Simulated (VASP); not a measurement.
# MgCd3 (P6_3/mmc) in VASP: relaxation of cell and atoms with r2SCAN

Aim: the relaxation of cell and atoms of MgCd3 with r2SCAN.

All numbers are computed with VASP 6.6.1; they aren't measurements. Logs are shortened: lines on timing, memory, paths and dates and some standing lists are left out, and cuts for length are marked.

## (1) The cell of the first run

It takes space group P6_3/mmc (No. 194, hexagonal). Conventional cell: a = 6.234 Å, b = 6.234 Å, c = 5.045 Å, α = 90.00°, β = 90.00°, γ = 120.00°. Within 4.1 Å of Mg (site symmetry -6m2) lie 12 Cd at 3.10 to 3.12 Å. Within 4.1 Å of Cd (site symmetry mm2) lie 4 Mg at 3.10 to 3.12 Å and 8 Cd at 3.10 to 3.12 Å.

## (2) Relaxation of cell and atoms, r2SCAN

Input file POSCAR:

```
MgCd3
1.0
    6.2335000000      0.0000000000      0.0000000000
   -3.1167500000      5.3983693545      0.0000000000
    0.0000000000      0.0000000000      5.0449000000
Mg Cd
2 6
Direct
    0.3333333333      0.6666666667      0.2500000000
    0.6666666667      0.3333333333      0.7500000000
    0.8330000000      0.6660000000      0.2500000000
    0.1670000000      0.8330000000      0.7500000000
    0.3340000000      0.1670000000      0.2500000000
    0.1670000000      0.3340000000      0.7500000000
    0.8330000000      0.1670000000      0.2500000000
    0.6660000000      0.8330000000      0.7500000000
```

Input file INCAR.step1:

```
SYSTEM = MgCd3
PREC = Accurate ; ENCUT = 600
ISMEAR = 1 ; SIGMA = 0.25
LREAL = .FALSE. ; LASPH = .TRUE.
NELM = 80 ; GGA = PE
ALGO = Normal ; EDIFF = 1E-4
LWAVE = .TRUE. ; LCHARG = .FALSE.
KPAR = 4
```

Input file INCAR.step2:

```
SYSTEM = MgCd3
PREC = Accurate ; ENCUT = 600
EDIFF = 1E-6 ; ISMEAR = 1
SIGMA = 0.25 ; LREAL = .FALSE.
LASPH = .TRUE. ; NELM = 80
ALGO = Normal ; ISIF = 3
LWAVE = .FALSE. ; LCHARG = .FALSE.
METAGGA = R2SCAN ; LMIXTAU = .TRUE.
IBRION = 2 ; NSW = 80
EDIFFG = -0.005 ; ISTART = 1
KPAR = 4
```

Input file KPOINTS:

```
Automatic mesh
0
G
  6 6 8
  0 0 0
```

Potentials or basis: VASP PAW PBE potentials, release 64 (Mg, Cd).

Command:

```bash
$ cat potpaw_PBE.64/Mg/POTCAR potpaw_PBE.64/Cd/POTCAR > POTCAR
$ cp INCAR.step1 INCAR
$ mpirun -np 4 vasp_std > vasp.out
$ cp INCAR.step2 INCAR
$ mpirun -np 4 vasp_std > vasp.out
```

OUTCAR:

```text
SYSTEM = MgCd3
   PREC = Accurate
   ENCUT = 600
   EDIFF = 1E-6
   ISMEAR = 1
   LREAL = .FALSE.
   LASPH = .TRUE.
   NELM = 80
   ISIF = 3
   METAGGA = R2SCAN
   IBRION = 2
   NSW = 80
   EDIFFG = -0.005
   ISTART = 1

 ion  position               nearest neighbor table
   1  0.333  0.667  0.250-   4 3.10   4 3.10   8 3.10   8 3.10   6 3.10   6 3.10   3 3.12   5 3.12
                             7 3.12   7 3.12   3 3.12   5 3.12
   2  0.667  0.333  0.750-   7 3.10   7 3.10   5 3.10   5 3.10   3 3.10   3 3.10   6 3.12   8 3.12
                             4 3.12   4 3.12   6 3.12   8 3.12
   3  0.833  0.666  0.250-   2 3.10   2 3.10   8 3.10   4 3.10   4 3.10   8 3.10   5 3.11   7 3.11
                             1 3.12   1 3.12   7 3.12   5 3.12
   4  0.167  0.833  0.750-   1 3.10   1 3.10   3 3.10   3 3.10   5 3.10   5 3.10   8 3.11   6 3.11
                             2 3.12   2 3.12   8 3.12   6 3.12
   5  0.334  0.167  0.250-   2 3.10   2 3.10   6 3.10   6 3.10   4 3.10   4 3.10   7 3.11   3 3.11
                             1 3.12   1 3.12   7 3.12   3 3.12
   6  0.167  0.334  0.750-   1 3.10   1 3.10   7 3.10   5 3.10   5 3.10   7 3.10   8 3.11   4 3.11
                             2 3.12   2 3.12   4 3.12   8 3.12
   7  0.833  0.167  0.250-   2 3.10   2 3.10   6 3.10   6 3.10   8 3.10   8 3.10   5 3.11   3 3.11
                             1 3.12   1 3.12   5 3.12   3 3.12
   8  0.666  0.833  0.750-   1 3.10   1 3.10   3 3.10   3 3.10   7 3.10   7 3.10   4 3.11   6 3.11
                             2 3.12   2 3.12   4 3.12   6 3.12

  LATTYP: Found a hexagonal cell.
 ALAT       =     6.2335000000
 C/A-ratio  =     0.8093206064

  Lattice vectors:

 A1 = (   6.2335000000,   0.0000000000,   0.0000000000)
 A2 = (  -3.1167500000,   5.3983693545,   0.0000000000)
 A3 = (   0.0000000000,   0.0000000000,   5.0449000000)

Analysis of symmetry for initial positions (statically):
=====================================================================
 Subroutine PRICEL returns:
 Original cell was already a primitive cell.

 Routine SETGRP: Setting up the symmetry group for a
 hexagonal supercell.

 Subroutine GETGRP returns: Found 24 space group operations
 (whereof 12 operations were pure point group operations)
 out of a pool of 24 trial point group operations.

The static configuration has the point symmetry D_3d.
 The point group associated with its full space group is D_6h.

Analysis of symmetry for dynamics (positions and initial velocities):
=====================================================================
 Subroutine PRICEL returns:
 Original cell was already a primitive cell.

 Routine SETGRP: Setting up the symmetry group for a
 hexagonal supercell.

 Subroutine GETGRP returns: Found 24 space group operations
 (whereof 12 operations were pure point group operations)
 out of a pool of 24 trial point group operations.

The dynamic configuration has the point symmetry D_3d.
 The point group associated with its full space group is D_6h.

 Subroutine INISYM returns: Found 24 space group operations
 (whereof 12 operations are pure point group operations),
 and found     1 'primitive' translations

----------------------------------------------------------------------------------------

                                     Primitive cell

  volume of cell :     169.7646

  direct lattice vectors                    reciprocal lattice vectors
     6.233500000  0.000000000  0.000000000     0.160423518  0.092620561  0.000000000
    -3.116750000  5.398369354  0.000000000     0.000000000  0.185241123  0.000000000
     0.000000000  0.000000000  5.044900000     0.000000000  0.000000000  0.198219985

  length of vectors
     6.233500000  6.233500000  5.044900000     0.185241123  0.185241123  0.198219985

  position of ions in fractional coordinates (direct lattice)
     0.333333333  0.666666667  0.250000000
     0.666666667  0.333333333  0.750000000
     0.833000000  0.666000000  0.250000000
     0.167000000  0.833000000  0.750000000
     0.334000000  0.167000000  0.250000000
     0.167000000  0.334000000  0.750000000
     0.833000000  0.167000000  0.250000000
     0.666000000  0.833000000  0.750000000

  ion indices of the primitive-cell ions
   primitive index   ion index
                 1           1
                 2           2
                 3           3
                 4           4
                 5           5
                 6           6
                 7           7
                 8           8

----------------------------------------------------------------------------------------

 KPOINTS: Automatic mesh

Automatic generation of k-mesh.
 Grid dimensions read from file:
 generate k-points for:    6    6    8

 Generating k-lattice:

  Cartesian coordinates                     Fractional coordinates (reciprocal lattice)
     0.026737253  0.015436760  0.000000000     0.166666667  0.000000000  0.000000000
     0.000000000  0.030873520  0.000000000     0.000000000  0.166666667  0.000000000
     0.000000000  0.000000000  0.024777498     0.000000000  0.000000000  0.125000000

  Length of vectors
     0.030873520  0.030873520  0.024777498

  Shift w.r.t. Gamma in fractional coordinates (k-lattice)
     0.000000000  0.000000000  0.000000000

 Subroutine IBZKPT returns following result:
 ===========================================

 Found     35 irreducible k-points:

 Following reciprocal coordinates:
            Coordinates               Weight
  0.000000  0.000000  0.000000      1.000000
  0.166667  0.000000  0.000000      6.000000
  0.333333  0.000000  0.000000      6.000000
  0.500000  0.000000  0.000000      3.000000
  0.166667  0.166667  0.000000      6.000000
  0.333333  0.166667  0.000000     12.000000
[... 16 lines left out ...]
  0.166667  0.000000  0.375000     12.000000
  0.333333  0.000000  0.375000     12.000000
 [... further k-points ...]
   k-points           NKPTS =     35   k-points in BZ     NKDIM =     35   number of bands    NBANDS=     45
   number of dos      NEDOS =    301   number of ions     NIONS =      8
   total plane-waves  NPLWV = 100000
   dimension x,y,z NGX =    50 NGY =   50 NGZ =   40
   dimension x,y,z NGXF=   100 NGYF=  100 NGZF=   80
   ions per type =               2   6
   NGX,Y,Z   is equivalent  to a cutoff of  13.33, 13.33, 13.18 a.u.
   NGXF,Y,Z  is equivalent  to a cutoff of  26.67, 26.67, 26.36 a.u.
 SYSTEM =  MgCd3
   PREC   = accura    normal or accurate (medium, high low for compatibility)
   ISTART =      1    job   : 0-new  1-cont  2-samecut
   ICHARG =      0    charge: 1-file 2-atom 10-const
   ISPIN  =      1    spin polarized calculation?
   LNONCOLLINEAR =      F non collinear calculations
   LSORBIT =      F    spin-orbit coupling
   LASPH  =      T    aspherical Exc in radial PAW
   ENCUT  =  600.0 eV  44.10 Ry    6.64 a.u.  12.45 12.45 10.08*2*pi/ulx,y,z
   NELM   =     80;   NELMIN=  2; NELMDL=  0     # of ELM steps
   EDIFF  = 0.1E-05   stopping-criterion for ELM
   LREAL  =      F    real-space projection
   EDIFFG = -.5E-02   stopping-criterion for IOM
   NSW    =     80    number of steps for IOM
   IBRION =      2    ionic relax: 0-MD 1-quasi-New 2-CG
   NFREE  =      1    steps in history (QN), initial steepest desc. (CG)
   ISIF   =      3    stress and relaxation
   ISYM   =      2    0-nonsym 1-usesym 2-fastsym
   POTIM  = 0.5000    time-step for ionic-motion
   TEBEG  =    0.0;   TEEND  =   0.0 temperature during run
   PSTRESS=    0.0 pullay stress
   NELECT =      76.0000    total number of electrons
   NUPDOWN=      -1.0000    fix difference up-down
   EMIN   =  10.00;   EMAX   =-10.00  energy-range for DOS
   EFERMI =   0.00;   METHOD = LEGACY
   ISMEAR =     1;   SIGMA  =   0.25  broadening in eV -4-tet -1-fermi 0-gaus
   EFERMI_NEDOS =   21; number of points for ismear=-14 and -15
   IALGO  =     38    algorithm
   IMIX   =      4    mixing-type and parameters
     AMIX     =   0.40;   BMIX     =  1.00
     AMIX_MAG =   1.60;   BMIX_MAG =  1.00
  volume/ion in A,a.u.               =      21.22       143.20
  Fermi-wavevector in a.u.,A,eV,Ry     =   1.252363  2.366623 21.339565  1.568414
  Thomas-Fermi vector in A             =   2.386267
   LORBIT       =      0    0 simple, 1 ext, 2 COOP (PROOUT), +10 PAW based schemes
   METAGGA = R2SCAN    functional components
   LHFCALC =     F    Hartree Fock is set to
   AEXX    =    0.0000 exact exchange contribution
   IVDW    =     0    specifies the selected vdW correction
   LEPSILON=     F    determine dielectric tensor
   LRPA    =     F    only Hartree local field effects (RPA)
 conjugate gradient relaxation of ions
 non-spin polarized calculation
 Methfessel and Paxton  Order N= 1 SIGMA  =   0.25
  energy-cutoff  :      600.00
  volume of cell :      169.76
 maximum number of plane-waves:      5720
 NGX is ok and might be reduce to    50
   NGX = 25   NGY = 25   NGZ = 21

--------------------------------------- Ionic step        1  -------------------------------------------

 number of electron      76.0000008 magnetization

 Free energy of the ion-electron system (eV)
  ---------------------------------------------------
  ext. energy  EPLUGINS =         0.00000000
  ---------------------------------------------------
  free energy    TOTEN  =      -129.38194924 eV

  energy without entropy =     -129.38724541  energy(sigma->0) =     -129.38371463

------------------------ aborting loop because EDIFF is reached ----------------------------------------

  FORCE on cell =-STRESS in cart. coord.  units (eV):
  Direction    XX          YY          ZZ          XY          YZ          ZX
  --------------------------------------------------------------------------------------
  -------------------------------------------------------------------------------------
  Total       -0.3270063     -0.3270063     -1.5261080      0.0000000      0.0000000      0.0000000
  in kB       -3.0861677     -3.0861677    -14.4028594      0.0000000      0.0000000      0.0000000
  external PRESSURE =      -6.8583983 kB  Pullay stress =       0.0000000 kB
[... 107 lines left out ...]
  FREE ENERGIE OF THE ION-ELECTRON SYSTEM (eV)
  ---------------------------------------------------
  free  energy   TOTEN  =      -129.3926322814 eV

  energy  without entropy=     -129.3943642316  energy(sigma->0) =     -129.39320960

[... ionic steps 4 to 8 ...]

--------------------------------------- Ionic step        9  -------------------------------------------

 number of electron      76.0000004 magnetization

------------------------ aborting loop because EDIFF is reached ----------------------------------------
[... 79 lines left out ...]
--------------------------------------- Ionic step       11  -------------------------------------------

 number of electron      76.0000005 magnetization

 Free energy of the ion-electron system (eV)
  ---------------------------------------------------
  ext. energy  EPLUGINS =         0.00000000
  ---------------------------------------------------
  free energy    TOTEN  =      -129.40204167 eV

  energy without entropy =     -129.40149389  energy(sigma->0) =     -129.40185907

 E-fermi :   3.2066     XC(G=0): -11.4097

 val. band max:        3.2045403761   @ k =   0.1667   0.1667   0.5000
 cond. band min:       3.2409681344   @ k =   0.3333   0.3333   0.5000
 fundamental gap:      0.0364277583
 Fermi energy:         3.2066065773

 k-point     1 :       0.0000    0.0000    0.0000
  band No.  band energies     occupation
      1      -7.0106      2.00000
      2      -7.0020      2.00000
      3      -6.9375      2.00000
      4      -6.9375      2.00000
      5      -6.8916      2.00000
      6      -6.7560      2.00000
[... 1141 lines left out ...]
     44       7.4884     -0.00000
     45       7.5463     -0.00000

 [... further k-points ...]
[... 5 lines left out ...]
  --------------------------------------------------------------------------------------
  -------------------------------------------------------------------------------------
  Total       -0.0038272     -0.0038272      0.0145949      0.0000000     -0.0000000      0.0000000
  in kB       -0.0365805     -0.0365805      0.1394991      0.0000000     -0.0000000      0.0000000
  external PRESSURE =       0.0221127 kB  Pullay stress =       0.0000000 kB
[... 23 lines left out ...]
  FREE ENERGIE OF THE ION-ELECTRON SYSTEM (eV)
  ---------------------------------------------------
  free  energy   TOTEN  =      -129.4020416686 eV

  energy  without entropy=     -129.4014938871  energy(sigma->0) =     -129.40185907

 reached required accuracy - stopping structural energy minimisation
```

It took 24 min on 4 MPI ranks of AMD EPYC 9R45 (Zen 5), shared host; peak memory 0.51 GiB.

What came out:

```yaml
Free_energy: -129.4020 eV
Relaxed_volume: 20.95 Å³/atom
Relaxed_cell: a = 6.292 Å, b = 6.292 Å, c = 4.889 Å, α = 90.00°, β = 90.00°, γ = 120.00°
Space_group_after_relaxing_to_0.05_Å: P6_3/mmc (No. 194)
Energy_gained_by_relaxing: 2.5 meV/atom
Ionic_steps: 11
Pressure_after_relaxing: 0.0 GPa
Largest_force_after_relaxing: 0.004 eV/Å
Band_gap_on_the_k_mesh: zero (band 38 reaches 4.02 eV, above the bottom of band 39 at 2.38 eV)
```

Forces in eV/Å, atoms in the order of the input:
```
Mg   0.000  0.000  0.000
Mg   0.000  0.000  0.000
Cd   0.000 -0.004  0.000
Cd   0.004 -0.002  0.000
Cd   0.004  0.002  0.000
Cd   0.000  0.004  0.000
Cd  -0.004  0.002  0.000
Cd  -0.004 -0.002  0.000
```

The path:
```
step  energy change (eV)  largest force (eV/Å)  pressure (GPa)  volume (Å³)
   1              0.0000                0.0040           -0.69       169.76
   2             -0.0099                0.0035            0.01       167.54
   3             -0.0107                0.0071            0.27       166.78
   4             -0.0145                0.0073            0.15       167.08
   5             -0.0197                0.0112           -0.09       167.87
   6             -0.0198                0.0120           -0.13       168.04
   7             -0.0199                0.0118           -0.12       167.99
   8             -0.0201                0.0070            0.07       167.44
   9             -0.0201                0.0082            0.02       167.56
  10             -0.0201                0.0088            0.00       167.64
  11             -0.0201                0.0042            0.00       167.63
```

Final structure:
```xyz
8
Lattice="6.2921 0.0000 0.0000 -3.1460 5.4491 0.0000 0.0000 0.0000 4.8890" Properties=species:S:1:pos:R:3 pbc="T T T"
Mg    0.0000    3.6327    1.2223
Mg    3.1460    1.8164    3.6668
Cd    3.1460    3.6267    1.2223
Cd   -1.5678    4.5379    3.6668
Cd    1.5782    0.9112    1.2223
Cd    0.0000    1.8224    3.6668
Cd    4.7138    0.9112    1.2223
Cd    1.5678    4.5379    3.6668
```

Caveat: the PAW data sets were made with another functional, which shifts forces and pressure a little.
